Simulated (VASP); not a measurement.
# TlAgI2 (I4/mcm) in VASP: single point with r2SCAN

Aim: the single point of TlAgI2 with r2SCAN.

All numbers are computed with VASP 6.6.1; they aren't measurements. Logs are shortened: lines on timing, memory, paths and dates and some standing lists are left out, and cuts for length are marked.

### 1 The cell of the first run

The structure is tetragonal, space group I4/mcm (No. 140). The conventional cell has a = 8.438 Å, b = 8.438 Å, c = 7.750 Å, α = 90.00°, β = 90.00°, γ = 90.00°. I (site symmetry m2m) has 2 Ag at 2.91 Å and 4 Tl at 3.65 Å within 3.8 Å. Within 4.8 Å of Tl (site symmetry 422) lie 8 I at 3.65 Å and 2 Tl at 3.87 Å and 4 Ag at 4.22 Å. Within 3.9 Å of Ag (site symmetry -42m) lie 4 I at 2.91 Å and 2 Ag at 3.87 Å.

### 2 Single point, r2SCAN

POSCAR

```
TlAgI2
1.0
   -4.2188690000      4.2188690000      3.8748850000
    4.2188690000     -4.2188690000      3.8748850000
    4.2188690000      4.2188690000     -3.8748850000
I Tl Ag
4 2 2
Direct
    0.6820000000      0.1820000000      0.8640000000
    0.1820000000      0.3180000000      0.5000000000
    0.3180000000      0.8180000000      0.1360000000
    0.8180000000      0.6820000000      0.5000000000
    0.2500000000      0.2500000000      0.0000000000
    0.7500000000      0.7500000000      0.0000000000
    0.2500000000      0.7500000000      0.5000000000
    0.7500000000      0.2500000000      0.5000000000
```

INCAR.step1

```
PREC = Accurate
ENCUT = 520
ISMEAR = -1
SIGMA = 0.0504
LREAL = False
LASPH = True
NELM = 80
NBANDS = 48
GGA = PE
ALGO = Normal
EDIFF = 1E-4
LWAVE = True
LCHARG = False
```

INCAR.step2

```
PREC = Accurate
ENCUT = 520
EDIFF = 1E-7
ISMEAR = -1
SIGMA = 0.0504
LREAL = False
LASPH = True
NELM = 80
ALGO = Normal
ISIF = 2
LWAVE = False
LCHARG = False
METAGGA = R2SCAN
LMIXTAU = True
NBANDS = 48
ISTART = 1
```

KPOINTS

```
Automatic mesh
0
Gamma
  5 5 5
```

Potentials or basis: VASP PAW PBE potentials, release 64 (I, Tl_d, Ag).

On the command line:

```console
$ cat potpaw_PBE.64/I/POTCAR potpaw_PBE.64/Tl_d/POTCAR potpaw_PBE.64/Ag/POTCAR > POTCAR
$ cp INCAR.step1 INCAR
$ mpirun -np 1 vasp_std > vasp.out
$ cp INCAR.step2 INCAR
$ mpirun -np 1 vasp_std > vasp.out
```

OUTCAR:

```text
PREC = Accurate
   ENCUT = 520
   EDIFF = 1E-7
   ISMEAR = -1
   LREAL = False
   LASPH = True
   NELM = 80
   ISIF = 2
   METAGGA = R2SCAN
   ISTART = 1

 ion  position               nearest neighbor table
   1  0.682  0.182  0.864-   8 2.91   7 2.91   5 3.65   6 3.65   5 3.65   6 3.65
   2  0.182  0.318  0.500-   7 2.91   8 2.91   6 3.65   5 3.65   5 3.65   6 3.65
   3  0.318  0.818  0.136-   7 2.91   8 2.91   5 3.65   6 3.65   5 3.65   6 3.65
   4  0.818  0.682  0.500-   7 2.91   8 2.91   5 3.65   6 3.65   6 3.65   5 3.65
   5  0.250  0.250  0.000-   3 3.65   1 3.65   2 3.65   2 3.65   4 3.65   4 3.65   3 3.65   1 3.65
                             6 3.87   6 3.87
   6  0.750  0.750  0.000-   3 3.65   1 3.65   4 3.65   4 3.65   2 3.65   2 3.65   1 3.65   3 3.65
                             5 3.87   5 3.87
   7  0.250  0.750  0.500-   3 2.91   1 2.91   2 2.91   4 2.91
   8  0.750  0.250  0.500-   1 2.91   3 2.91   2 2.91   4 2.91

  LATTYP: Found a body centered tetragonal cell.
 ALAT       =     8.4377380000
 C/A-ratio  =     0.9184653517

  Lattice vectors:

 A1 = (  -4.2188690000,   4.2188690000,   3.8748850000)
 A2 = (   4.2188690000,  -4.2188690000,   3.8748850000)
 A3 = (   4.2188690000,   4.2188690000,  -3.8748850000)

Analysis of symmetry for initial positions (statically):
=====================================================================
 Subroutine PRICEL returns:
 Original cell was already a primitive cell.

 Routine SETGRP: Setting up the symmetry group for a
 body centered tetragonal supercell.

 Subroutine GETGRP returns: Found 16 space group operations
 (whereof  8 operations were pure point group operations)
 out of a pool of 16 trial point group operations.

The static configuration has the point symmetry C_4h.
 The point group associated with its full space group is D_4h.

Analysis of symmetry for dynamics (positions and initial velocities):
=====================================================================
 Subroutine PRICEL returns:
 Original cell was already a primitive cell.

 Routine SETGRP: Setting up the symmetry group for a
 body centered tetragonal supercell.

 Subroutine GETGRP returns: Found 16 space group operations
 (whereof  8 operations were pure point group operations)
 out of a pool of 16 trial point group operations.

The dynamic configuration has the point symmetry C_4h.
 The point group associated with its full space group is D_4h.

 Subroutine INISYM returns: Found 16 space group operations
 (whereof  8 operations are pure point group operations),
 and found     1 'primitive' translations

----------------------------------------------------------------------------------------

                                     Primitive cell

  volume of cell :     275.8741

  direct lattice vectors                    reciprocal lattice vectors
    -4.218869000  4.218869000  3.874885000     0.000000000  0.118515176  0.129036088
     4.218869000 -4.218869000  3.874885000     0.118515176  0.000000000  0.129036088
     4.218869000  4.218869000 -3.874885000     0.118515176  0.118515176  0.000000000

  length of vectors
     7.114242408  7.114242408  7.114242408     0.175203193  0.175203193  0.167605769

  position of ions in fractional coordinates (direct lattice)
     0.682000000  0.182000000  0.864000000
     0.182000000  0.318000000  0.500000000
     0.318000000  0.818000000  0.136000000
     0.818000000  0.682000000  0.500000000
     0.250000000  0.250000000  0.000000000
     0.750000000  0.750000000  0.000000000
     0.250000000  0.750000000  0.500000000
     0.750000000  0.250000000  0.500000000

  ion indices of the primitive-cell ions
   primitive index   ion index
                 1           1
                 2           2
                 3           3
                 4           4
                 5           5
                 6           6
                 7           7
                 8           8

----------------------------------------------------------------------------------------

 KPOINTS: Automatic mesh

Automatic generation of k-mesh.
 Grid dimensions read from file:
 generate k-points for:    5    5    5

 Generating k-lattice:

  Cartesian coordinates                     Fractional coordinates (reciprocal lattice)
     0.000000000  0.023703035  0.025807218     0.200000000 -0.000000000  0.000000000
     0.023703035  0.000000000  0.025807218    -0.000000000  0.200000000  0.000000000
     0.023703035  0.023703035  0.000000000     0.000000000  0.000000000  0.200000000

  Length of vectors
     0.035040639  0.035040639  0.033521154

  Shift w.r.t. Gamma in fractional coordinates (k-lattice)
     0.000000000  0.000000000  0.000000000

 Subroutine IBZKPT returns following result:
 ===========================================

 Found     18 irreducible k-points:

 Following reciprocal coordinates:
            Coordinates               Weight
  0.000000  0.000000  0.000000      1.000000
  0.200000  0.000000 -0.000000      8.000000
  0.400000  0.000000  0.000000      8.000000
  0.200000  0.200000 -0.000000      8.000000
  0.400000  0.200000 -0.000000     16.000000
 -0.400000  0.200000  0.000000     16.000000
[... 10 lines left out ...]
 -0.400000  0.400000  0.400000      4.000000
 -0.400000 -0.400000  0.400000      2.000000
   k-points           NKPTS =     18   k-points in BZ     NKDIM =     18   number of bands    NBANDS=     48
   number of dos      NEDOS =    301   number of ions     NIONS =      8
   total plane-waves  NPLWV = 157464
   dimension x,y,z NGX =    54 NGY =   54 NGZ =   54
   dimension x,y,z NGXF=   108 NGYF=  108 NGZF=  108
   ions per type =               4   2   2
   NGX,Y,Z   is equivalent  to a cutoff of  12.62, 12.62, 12.62 a.u.
   NGXF,Y,Z  is equivalent  to a cutoff of  25.24, 25.24, 25.24 a.u.
 SYSTEM =  unknown system
   PREC   = accura    normal or accurate (medium, high low for compatibility)
   ISTART =      1    job   : 0-new  1-cont  2-samecut
   ICHARG =      0    charge: 1-file 2-atom 10-const
   ISPIN  =      1    spin polarized calculation?
   LNONCOLLINEAR =      F non collinear calculations
   LSORBIT =      F    spin-orbit coupling
   LASPH  =      T    aspherical Exc in radial PAW
   ENCUT  =  520.0 eV  38.22 Ry    6.18 a.u.  13.23 13.23 13.23*2*pi/ulx,y,z
   NELM   =     80;   NELMIN=  2; NELMDL=  0     # of ELM steps
   EDIFF  = 0.1E-06   stopping-criterion for ELM
   LREAL  =      F    real-space projection
   EDIFFG = 0.1E-05   stopping-criterion for IOM
   NSW    =      0    number of steps for IOM
   IBRION =     -1    ionic relax: 0-MD 1-quasi-New 2-CG
   NFREE  =      0    steps in history (QN), initial steepest desc. (CG)
   ISIF   =      2    stress and relaxation
   ISYM   =      2    0-nonsym 1-usesym 2-fastsym
   POTIM  = 0.5000    time-step for ionic-motion
   TEBEG  =    0.0;   TEEND  =   0.0 temperature during run
   PSTRESS=    0.0 pullay stress
   NELECT =      76.0000    total number of electrons
   NUPDOWN=      -1.0000    fix difference up-down
   EMIN   =  10.00;   EMAX   =-10.00  energy-range for DOS
   EFERMI =   0.00;   METHOD = LEGACY
   ISMEAR =    -1;   SIGMA  =   0.05  broadening in eV -4-tet -1-fermi 0-gaus
   EFERMI_NEDOS =   21; number of points for ismear=-14 and -15
   IALGO  =     38    algorithm
   IMIX   =      4    mixing-type and parameters
     AMIX     =   0.40;   BMIX     =  1.00
     AMIX_MAG =   1.60;   BMIX_MAG =  1.00
  volume/ion in A,a.u.               =      34.48       232.71
  Fermi-wavevector in a.u.,A,eV,Ry     =   1.065228  2.012988 15.438664  1.134710
  Thomas-Fermi vector in A             =   2.200772
   LORBIT       =      0    0 simple, 1 ext, 2 COOP (PROOUT), +10 PAW based schemes
   METAGGA = R2SCAN    functional components
   LHFCALC =     F    Hartree Fock is set to
   AEXX    =    0.0000 exact exchange contribution
   IVDW    =     0    specifies the selected vdW correction
   LEPSILON=     F    determine dielectric tensor
   LRPA    =     F    only Hartree local field effects (RPA)
 non-spin polarized calculation
  energy-cutoff  :      520.00
  volume of cell :      275.87
 maximum number of plane-waves:      7463
 NGX is ok and might be reduce to    54
   NGX = 27   NGY = 27   NGZ = 27

 number of electron      76.0000001 magnetization

 Free energy of the ion-electron system (eV)
  ---------------------------------------------------
  ext. energy  EPLUGINS =         0.00000000
  ---------------------------------------------------
  free energy    TOTEN  =      -251.55477429 eV

  energy without entropy =     -251.55477429  energy(sigma->0) =     -251.55477429

 E-fermi :   4.1639     XC(G=0):  -9.3043

 val. band max:        3.0600080102   @ k =  -0.4000   0.4000   0.4000
 cond. band min:       5.1588456144   @ k =  -0.4000   0.4000   0.4000
 fundamental gap:      2.0988376041
 Fermi energy:         4.1639364640

 k-point     1 :       0.0000    0.0000    0.0000
  band No.  band energies     occupation
      1      -9.3003      2.00000
      2      -8.8675      2.00000
      3      -8.7906      2.00000
      4      -8.7906      2.00000
      5      -7.7634      2.00000
      6      -7.6184      2.00000
[... 40 lines left out ...]
     47       9.9834      0.00000
     48      10.2461      0.00000

 k-point     2 :       0.2000    0.0000   -0.0000
  band No.  band energies     occupation
      1      -9.2385      2.00000
      2      -8.8679      2.00000
      3      -8.8123      2.00000
      4      -8.7971      2.00000
      5      -7.7449      2.00000
      6      -7.6260      2.00000
[... 40 lines left out ...]
     47       9.5809      0.00000
     48       9.8163      0.00000

 k-point     3 :       0.4000    0.0000    0.0000
  band No.  band energies     occupation
      1      -9.0863      2.00000
      2      -8.9299      2.00000
      3      -8.8314      2.00000
      4      -8.8141      2.00000
      5      -7.6966      2.00000
      6      -7.6377      2.00000
[... 754 lines left out ...]
     47       9.3445      0.00000
     48       9.6110      0.00000

 k-point    18 :      -0.4000   -0.4000    0.4000
  band No.  band energies     occupation
      1      -8.9425      2.00000
      2      -8.9194      2.00000
      3      -8.9194      2.00000
      4      -8.7749      2.00000
      5      -7.7440      2.00000
      6      -7.6760      2.00000
[... 40 lines left out ...]
     47       9.1053      0.00000
     48       9.8479      0.00000

------------------------ aborting loop because EDIFF is reached ----------------------------------------

  FORCE on cell =-STRESS in cart. coord.  units (eV):
  Direction    XX          YY          ZZ          XY          YZ          ZX
  --------------------------------------------------------------------------------------
  -------------------------------------------------------------------------------------
  Total       -0.5775056     -0.5775056     -0.5535130      0.0000000      0.0000000      0.0000000
  in kB       -3.3539446     -3.3539446     -3.2146041      0.0000000      0.0000000      0.0000000
  external PRESSURE =      -3.3074978 kB  Pullay stress =       0.0000000 kB

 VOLUME and BASIS-vectors are now :
 -----------------------------------------------------------------------------
  energy-cutoff  :      520.00
  volume of cell :      275.87
      direct lattice vectors                 reciprocal lattice vectors
    -4.218869000  4.218869000  3.874885000     0.000000000  0.118515176  0.129036088
     4.218869000 -4.218869000  3.874885000     0.118515176  0.000000000  0.129036088
     4.218869000  4.218869000 -3.874885000     0.118515176  0.118515176  0.000000000

 POSITION                                       TOTAL-FORCE (eV/Angst)
 -----------------------------------------------------------------------------------
      1.53567      5.75454      0.00000        -0.101610     -0.101610      0.000000
      2.68320      1.53567      0.00000         0.101610     -0.101610     -0.000000
      2.68320     -1.53567      3.87488         0.101610      0.101610      0.000000
      1.53567      2.68320      3.87489        -0.101610      0.101610     -0.000000
      0.00000      0.00000      1.93744        -0.000000     -0.000000      0.000000
      0.00000      0.00000      5.81233        -0.000000     -0.000000      0.000000
      4.21887      0.00000      1.93744        -0.000000      0.000000      0.000000
      0.00000      4.21887      1.93744        -0.000000      0.000000      0.000000
 -----------------------------------------------------------------------------------
    total drift:                                0.000000     -0.000000      0.000000

  FREE ENERGIE OF THE ION-ELECTRON SYSTEM (eV)
  ---------------------------------------------------
  free  energy   TOTEN  =      -251.5547742944 eV

  energy  without entropy=     -251.5547742940  energy(sigma->0) =     -251.55477429
```

Run time: 49 min. Hardware: 1 thread of Intel Xeon 8259CL, shared host; peak memory 0.58 GiB.

Results:

```yaml
Free_energy: -251.5548 eV
Pressure: -0.3 GPa
Largest_force: 0.144 eV/Å
Band_gap_on_the_k_mesh: 2.10 eV
```

Forces in eV/Å, atoms in the order of the input:
```
I   -0.102 -0.102  0.000
I    0.102 -0.102  0.000
I    0.102  0.102  0.000
I   -0.102  0.102  0.000
Tl   0.000  0.000  0.000
Tl   0.000  0.000  0.000
Ag   0.000  0.000  0.000
Ag   0.000  0.000  0.000
```

Caveat: the PAW data sets were made with another functional, which shifts forces and pressure a little; spin-orbit coupling is left out, which moves the levels of the heavy elements.
